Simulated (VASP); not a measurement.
# La3Ga6Rh8 (a cell with a defect) in VASP: single point with PBEsol

Aim: the single point of La3Ga6Rh8 (a cell with a defect) with PBEsol.

Everything below comes from runs of VASP 6.6.1. Logs are shortened: lines on timing, memory, paths and dates and some standing lists are left out, and cuts for length are marked.

## Step 1: The cell of the first run

The cell holds a defect, 17 atoms: a = 6.763 Å, b = 6.763 Å, c = 6.763 Å, α = 91.89°, β = 91.89°, γ = 91.89°.

## Step 2: Single point, PBEsol

Input file INCAR:

```
  ALGO = Normal
  EDIFF = 1E-6
  ENCUT = 520
  GGA = PS
  ISIF = 2
  ISMEAR = 0
  LASPH = T
  LCHARG = F
  LREAL = Auto
  LWAVE = F
  NBANDS = 130
  NELM = 60
  PREC = Accurate
  SIGMA = 0.05
```

Input file KPOINTS:

```
k-points
0
Gamma
  3 3 3
```

Input file POSCAR:

```
La3Ga6Rh8
1.0
   -2.8061438381     -4.8603837009      3.7732808730
    5.6122876762      0.0000000000      3.7732808730
   -2.8061438381      4.8603837009      3.7732808730
Ga La Rh
6 3 8
Direct
    0.6682212577      0.3325569345      1.0007386708
    1.0032306165      0.6797878350      0.3355071354
    0.3208332185     -0.0023249341      0.6661432213
    0.9972196455      0.3213738648      0.6660002220
    0.3320647288      0.6686791420      0.0009475157
    0.6796481868      1.0034255636      0.3355916424
    0.9996152254      0.0000903121      1.0002782466
    0.3377043239      0.3376717254      0.3289439912
    0.6618851671      0.6625390919      0.6719255342
    0.3267320004      0.3271560611      0.8389101762
    0.6736629726      0.6740862819      0.1625754453
    0.8320604162      0.3405826959      0.3388550059
    0.1683344379      0.6605378524      0.6626590493
    0.5001761280      0.0006054395      0.0008252631
    0.6602260788      0.1685239368      0.6626538723
    1.0001634660      0.5005478827      0.0007297141
    0.3401855740      0.8327068669      0.3389575990
```

Potentials or basis: VASP PAW PBE potentials, release 64 (Ga_d, La, Rh_pv).

The run is started by

```
$ cat potpaw_PBE.64/Ga_d/POTCAR potpaw_PBE.64/La/POTCAR potpaw_PBE.64/Rh_pv/POTCAR > POTCAR
$ mpirun -np 1 vasp_std > vasp.out
```

OUTCAR:

```text
EDIFF = 1E-6
   ENCUT = 520
   GGA = PS
   ISIF = 2
   ISMEAR = 0
   LASPH = T
   LREAL = Auto
   NELM = 60
   PREC = Accurate

 ion  position               nearest neighbor table
   1  0.668  0.333  0.001-  16 2.48  14 2.48  12 2.51  15 2.51  10 2.52  11 2.52   8 3.20   9 3.20
                             7 3.23
   2  0.003  0.680  0.336-  13 2.45  17 2.47  11 2.48  16 2.53  12 2.54   7 3.19   8 3.29   9 3.30

   3  0.321  0.998  0.666-  17 2.45  13 2.47  10 2.48  14 2.53  15 2.54   7 3.19   9 3.29   8 3.29

   4  0.997  0.321  0.666-  12 2.45  15 2.47  10 2.48  16 2.53  13 2.54   7 3.19   9 3.29   8 3.29

   5  0.332  0.669  0.001-  16 2.48  14 2.48  17 2.51  13 2.51  11 2.52  10 2.52   9 3.20   8 3.20
                             7 3.23
   6  0.680  0.003  0.336-  15 2.45  12 2.47  11 2.48  14 2.53  17 2.54   7 3.19   8 3.29   9 3.29

   7  1.000  0.000  0.000-   6 3.19   3 3.19   4 3.19   2 3.19   1 3.23   5 3.23  11 3.31  10 3.31
                            14 3.38  16 3.38  16 3.38  14 3.38  15 3.43  13 3.43  12 3.44  17 3.44
   8  0.338  0.338  0.329-   1 3.20   5 3.20   6 3.29   2 3.29   3 3.29   4 3.29  10 3.31  12 3.34
                            15 3.34  13 3.34  17 3.35  14 3.36  16 3.37  11 3.41  17 3.42  12 3.42
   9  0.662  0.663  0.672-   1 3.20   5 3.20   3 3.29   4 3.29   6 3.29   2 3.30  11 3.31  13 3.34
                            17 3.34  15 3.34  12 3.34  14 3.37  16 3.37  10 3.40  15 3.42  13 3.43
  10  0.327  0.327  0.839-   3 2.48   4 2.48   1 2.52   5 2.52  16 2.77  14 2.77  13 2.81  15 2.81
                             8 3.31   7 3.31   9 3.40   8 3.46
  11  0.674  0.674  0.163-   6 2.48   2 2.48   5 2.52   1 2.52  14 2.77  16 2.77  12 2.81  17 2.81
                             7 3.31   9 3.31   8 3.41   9 3.45
  12  0.832  0.341  0.339-   4 2.45   6 2.47   1 2.51   2 2.54  15 2.78  11 2.81  16 2.82   9 3.34
                             8 3.34   8 3.42   7 3.44
  13  0.168  0.661  0.663-   2 2.45   3 2.47   5 2.51   4 2.54  17 2.78  10 2.81  16 2.82   9 3.34
                             8 3.34   9 3.43   7 3.43
  14  0.500  0.001  0.001-   1 2.48   5 2.48   3 2.53   6 2.53  11 2.77  10 2.77  17 2.82  15 2.82
                             8 3.36   9 3.37   7 3.38   7 3.38
  15  0.660  0.169  0.663-   6 2.45   4 2.47   1 2.51   3 2.54  12 2.78  10 2.81  14 2.82   9 3.34
                             8 3.34   9 3.42   7 3.43
  16  0.000  0.501  0.001-   1 2.48   5 2.48   4 2.53   2 2.53  10 2.77  11 2.77  13 2.82  12 2.82
                             8 3.37   9 3.37   7 3.38   7 3.38
  17  0.340  0.833  0.339-   3 2.45   2 2.47   5 2.51   6 2.54  13 2.78  11 2.81  14 2.82   9 3.34
                             8 3.35   8 3.42   7 3.44

  LATTYP: Found a trigonal (rhomboedric) cell.
 ALAT       =     6.7627968701
 COS(alpha) =    -0.0330430525

  Lattice vectors:

 A1 = (  -2.8061438381,  -4.8603837009,   3.7732808730)
 A2 = (   5.6122876762,   0.0000000000,   3.7732808730)
 A3 = (  -2.8061438381,   4.8603837009,   3.7732808730)

Analysis of symmetry for initial positions (statically):
=====================================================================
 Subroutine PRICEL returns:
 Original cell was already a primitive cell.

 Routine SETGRP: Setting up the symmetry group for a
 trigonal (rhombohedral) supercell.

 Subroutine GETGRP returns: Found  1 space group operations
 (whereof  1 operations were pure point group operations)
 out of a pool of 12 trial point group operations.

The static configuration has the point symmetry C_1 .

Analysis of symmetry for dynamics (positions and initial velocities):
=====================================================================
 Subroutine PRICEL returns:
 Original cell was already a primitive cell.

 Routine SETGRP: Setting up the symmetry group for a
 trigonal (rhombohedral) supercell.

 Subroutine GETGRP returns: Found  1 space group operations
 (whereof  1 operations were pure point group operations)
 out of a pool of 12 trial point group operations.

The dynamic configuration has the point symmetry C_1 .

 Subroutine INISYM returns: Found  1 space group operations
 (whereof  1 operations are pure point group operations),
 and found     1 'primitive' translations

----------------------------------------------------------------------------------------

                                     Primitive cell

  volume of cell :     308.7812

  direct lattice vectors                    reciprocal lattice vectors
    -2.806143838 -4.860383701  3.773280873    -0.059393487 -0.102872537  0.088340451
     5.612287676  0.000000000  3.773280873     0.118786973  0.000000000  0.088340451
    -2.806143838  4.860383701  3.773280873    -0.059393487  0.102872537  0.088340451

  length of vectors
     6.762796870  6.762796870  6.762796870     0.148035064  0.148035064  0.148035064

  position of ions in fractional coordinates (direct lattice)
     0.668221258  0.332556934  0.000738671
     0.003230616  0.679787835  0.335507135
     0.320833218  0.997675066  0.666143221
     0.997219646  0.321373865  0.666000222
     0.332064729  0.668679142  0.000947516
     0.679648187  0.003425564  0.335591642
[... 9 lines left out ...]
     0.000163466  0.500547883  0.000729714
     0.340185574  0.832706867  0.338957599

  ion indices of the primitive-cell ions
   primitive index   ion index
                 1           1
                 2           2
                 3           3
                 4           4
                 5           5
                 6           6
[... 9 lines left out ...]
                16          16
                17          17

----------------------------------------------------------------------------------------

 KPOINTS: k-points

Automatic generation of k-mesh.
 Grid dimensions read from file:
 generate k-points for:    3    3    3

 Generating k-lattice:

  Cartesian coordinates                     Fractional coordinates (reciprocal lattice)
    -0.019797829 -0.034290846  0.029446817     0.333333333 -0.000000000  0.000000000
     0.039595658  0.000000000  0.029446817    -0.000000000  0.333333333 -0.000000000
    -0.019797829  0.034290846  0.029446817     0.000000000 -0.000000000  0.333333333

  Length of vectors
     0.049345021  0.049345021  0.049345021

  Shift w.r.t. Gamma in fractional coordinates (k-lattice)
     0.000000000  0.000000000  0.000000000

 Subroutine IBZKPT returns following result:
 ===========================================

 Found     14 irreducible k-points:

 Following reciprocal coordinates:
            Coordinates               Weight
  0.000000  0.000000  0.000000      1.000000
  0.333333  0.000000 -0.000000      2.000000
 -0.000000  0.333333 -0.000000      2.000000
 -0.000000  0.000000  0.333333      2.000000
  0.333333  0.333333 -0.000000      2.000000
 -0.333333  0.000000 -0.333333      2.000000
 -0.000000  0.333333  0.333333      2.000000
 -0.333333  0.333333  0.000000      2.000000
  0.333333  0.000000 -0.333333      2.000000
 -0.000000 -0.333333  0.333333      2.000000
  0.333333  0.333333  0.333333      2.000000
 -0.333333  0.333333  0.333333      2.000000
  0.333333 -0.333333  0.333333      2.000000
  0.333333  0.333333 -0.333333      2.000000
   k-points           NKPTS =     14   k-points in BZ     NKDIM =     14   number of bands    NBANDS=    130
   number of dos      NEDOS =    301   number of ions     NIONS =     17
   total plane-waves  NPLWV = 125000
   dimension x,y,z NGX =    50 NGY =   50 NGZ =   50
   dimension x,y,z NGXF=   100 NGYF=  100 NGZF=  100
   ions per type =               6   3   8
   NGX,Y,Z   is equivalent  to a cutoff of  12.29, 12.29, 12.29 a.u.
   NGXF,Y,Z  is equivalent  to a cutoff of  24.58, 24.58, 24.58 a.u.
 SYSTEM =  unknown system
   PREC   = accura    normal or accurate (medium, high low for compatibility)
   ISTART =      0    job   : 0-new  1-cont  2-samecut
   ICHARG =      2    charge: 1-file 2-atom 10-const
   ISPIN  =      1    spin polarized calculation?
   LNONCOLLINEAR =      F non collinear calculations
   LSORBIT =      F    spin-orbit coupling
   LASPH  =      T    aspherical Exc in radial PAW
   ENCUT  =  520.0 eV  38.22 Ry    6.18 a.u.  12.57 12.57 12.57*2*pi/ulx,y,z
   NELM   =     60;   NELMIN=  2; NELMDL= -5     # of ELM steps
   EDIFF  = 0.1E-05   stopping-criterion for ELM
   LREAL  =      T    real-space projection
   EDIFFG = 0.1E-04   stopping-criterion for IOM
   NSW    =      0    number of steps for IOM
   IBRION =     -1    ionic relax: 0-MD 1-quasi-New 2-CG
   NFREE  =      0    steps in history (QN), initial steepest desc. (CG)
   ISIF   =      2    stress and relaxation
   ISYM   =      2    0-nonsym 1-usesym 2-fastsym
   POTIM  = 0.5000    time-step for ionic-motion
   TEBEG  =    0.0;   TEEND  =   0.0 temperature during run
   PSTRESS=    0.0 pullay stress
   NELECT =     231.0000    total number of electrons
   NUPDOWN=      -1.0000    fix difference up-down
   EMIN   =  10.00;   EMAX   =-10.00  energy-range for DOS
   EFERMI =   0.00;   METHOD = LEGACY
   ISMEAR =     0;   SIGMA  =   0.05  broadening in eV -4-tet -1-fermi 0-gaus
   EFERMI_NEDOS =   21; number of points for ismear=-14 and -15
   IALGO  =     38    algorithm
   IMIX   =      4    mixing-type and parameters
     AMIX     =   0.40;   BMIX     =  1.00
     AMIX_MAG =   1.60;   BMIX_MAG =  1.00
  volume/ion in A,a.u.               =      18.16       122.57
  Fermi-wavevector in a.u.,A,eV,Ry     =   1.486147  2.808411 30.050289  2.208634
  Thomas-Fermi vector in A             =   2.599470
   LORBIT       =      0    0 simple, 1 ext, 2 COOP (PROOUT), +10 PAW based schemes
   GGA     = PS    functional components
   LHFCALC =     F    Hartree Fock is set to
   AEXX    =    0.0000 exact exchange contribution
   IVDW    =     0    specifies the selected vdW correction
   LEPSILON=     F    determine dielectric tensor
   LRPA    =     F    only Hartree local field effects (RPA)
 non-spin polarized calculation
 Gauss-broadening in eV      SIGMA  =   0.05
  energy-cutoff  :      520.00
  volume of cell :      308.78
 maximum number of plane-waves:      8343
 NGX is ok and might be reduce to    50
   NGX = 25   NGY = 25   NGZ = 25

 number of electron     231.0000039 magnetization

 Free energy of the ion-electron system (eV)
  ---------------------------------------------------
  ext. energy  EPLUGINS =         0.00000000
  ---------------------------------------------------
  free energy    TOTEN  =      -113.92576178 eV

  energy without entropy =     -113.91493900  energy(sigma->0) =     -113.92035039

 E-fermi :   8.7749     XC(G=0): -12.0733

 val. band max:        8.7690775001   @ k =  -0.3333   0.0000  -0.3333
 cond. band min:       8.7770663784   @ k =   0.3333   0.3333  -0.3333
 fundamental gap:      0.0079888784
 Fermi energy:         8.7749145863

 k-point     1 :       0.0000    0.0000    0.0000
  band No.  band energies     occupation
      1     -37.4818      2.00000
      2     -37.3957      2.00000
      3     -37.3438      2.00000
      4     -37.3413      2.00000
      5     -37.2811      2.00000
      6     -37.2792      2.00000
[... 119 lines left out ...]
    126      10.6938      0.00000
    127      10.8213      0.00000

 k-point     2 :       0.3333    0.0000   -0.0000
  band No.  band energies     occupation
      1     -37.4657      2.00000
      2     -37.4234      2.00000
      3     -37.3444      2.00000
      4     -37.3408      2.00000
      5     -37.2976      2.00000
      6     -37.2544      2.00000
[... 1679 lines left out ...]
    126      10.6354      0.00000
    127      10.6620      0.00000
 [bands above 127 left out]

------------------------ aborting loop because EDIFF is reached ----------------------------------------

  FORCE on cell =-STRESS in cart. coord.  units (eV):
  Direction    XX          YY          ZZ          XY          YZ          ZX
  --------------------------------------------------------------------------------------
  -------------------------------------------------------------------------------------
  Total       -5.3975826     -2.0710621     -3.4157633     -2.8820596      0.2130804     -0.1153260
  in kB      -28.0065110    -10.7461484    -17.7234183    -14.9541823      1.1056131     -0.5983937
  external PRESSURE =     -18.8253592 kB  Pullay stress =       0.0000000 kB

 VOLUME and BASIS-vectors are now :
 -----------------------------------------------------------------------------
  energy-cutoff  :      520.00
  volume of cell :      308.78
      direct lattice vectors                 reciprocal lattice vectors
    -2.806143838 -4.860383701  3.773280873    -0.059393487 -0.102872537  0.088340451
     5.612287676  0.000000000  3.773280873     0.118786973  0.000000000  0.088340451
    -2.806143838  4.860383701  3.773280873    -0.059393487  0.102872537  0.088340451

 POSITION                                       TOTAL-FORCE (eV/Angst)
 -----------------------------------------------------------------------------------
     -0.01079     -3.24422      3.77900        -0.000224     -0.000801     -0.001513
      2.86462      1.61499      3.84318         0.011187      0.010598      0.010460
      2.82964      1.67834      7.48865         0.011776      0.005175     -0.010338
     -2.86359     -1.60985      7.48843        -0.011639     -0.008874     -0.010940
      2.81834     -1.60936      3.77966        -0.000372     -0.002429     -0.002174
     -2.82968     -1.67225      3.84371        -0.010408     -0.005952      0.010834
[... 9 lines left out ...]
      2.80671      0.00275      1.89208         0.000327      0.000577      0.001973
      2.76762     -0.00597      5.70463         0.000849     -0.004697      0.004274
 -----------------------------------------------------------------------------------
    total drift:                                0.000614     -0.001097      0.003117

  FREE ENERGIE OF THE ION-ELECTRON SYSTEM (eV)
  ---------------------------------------------------
  free  energy   TOTEN  =      -113.9257617752 eV

  energy  without entropy=     -113.9149390032  energy(sigma->0) =     -113.92035039
```

Run time: 20 min. Hardware: 1 thread of Oxide Virtual Turin-like, shared host; peak memory 0.54 GiB.

Results:

```yaml
Free_energy: -113.9258 eV
Pressure: -1.9 GPa
Largest_force: 0.019 eV/Å
Band_gap_on_the_k_mesh: zero (an odd number of electrons rules out a gap without spin polarisation)
```

Forces in eV/Å, atoms in the order of the input:
```
Ga   0.000 -0.001 -0.002
Ga   0.011  0.011  0.010
Ga   0.012  0.005 -0.010
Ga  -0.012 -0.009 -0.011
Ga   0.000 -0.002 -0.002
Ga  -0.010 -0.006  0.011
La   0.001 -0.002  0.001
La   0.004 -0.001  0.004
La  -0.002  0.001 -0.006
Rh   0.001  0.000  0.004
Rh  -0.004  0.001 -0.006
Rh   0.001 -0.003  0.005
Rh  -0.001  0.004 -0.003
Rh   0.000  0.000  0.002
Rh  -0.001  0.007 -0.004
Rh   0.000  0.001  0.002
Rh   0.001 -0.005  0.004
```

Stress tensor (GPa, compression positive):
```
-2.80 -1.50 -0.06
-1.50 -1.07  0.11
-0.06  0.11 -1.77
```

Levels at points of the mesh, in eV from the Fermi level:
```
           k point  band 113  band 114  band 115  band 116  band 117  band 118
(0.00, 0.00, 0.00)     -0.02      0.09      0.14      0.32      0.35      0.37
```

Caveat: the PAW data sets were made with another functional, which shifts forces and pressure a little; spin-orbit coupling is left out, which moves the levels of the heavy elements.
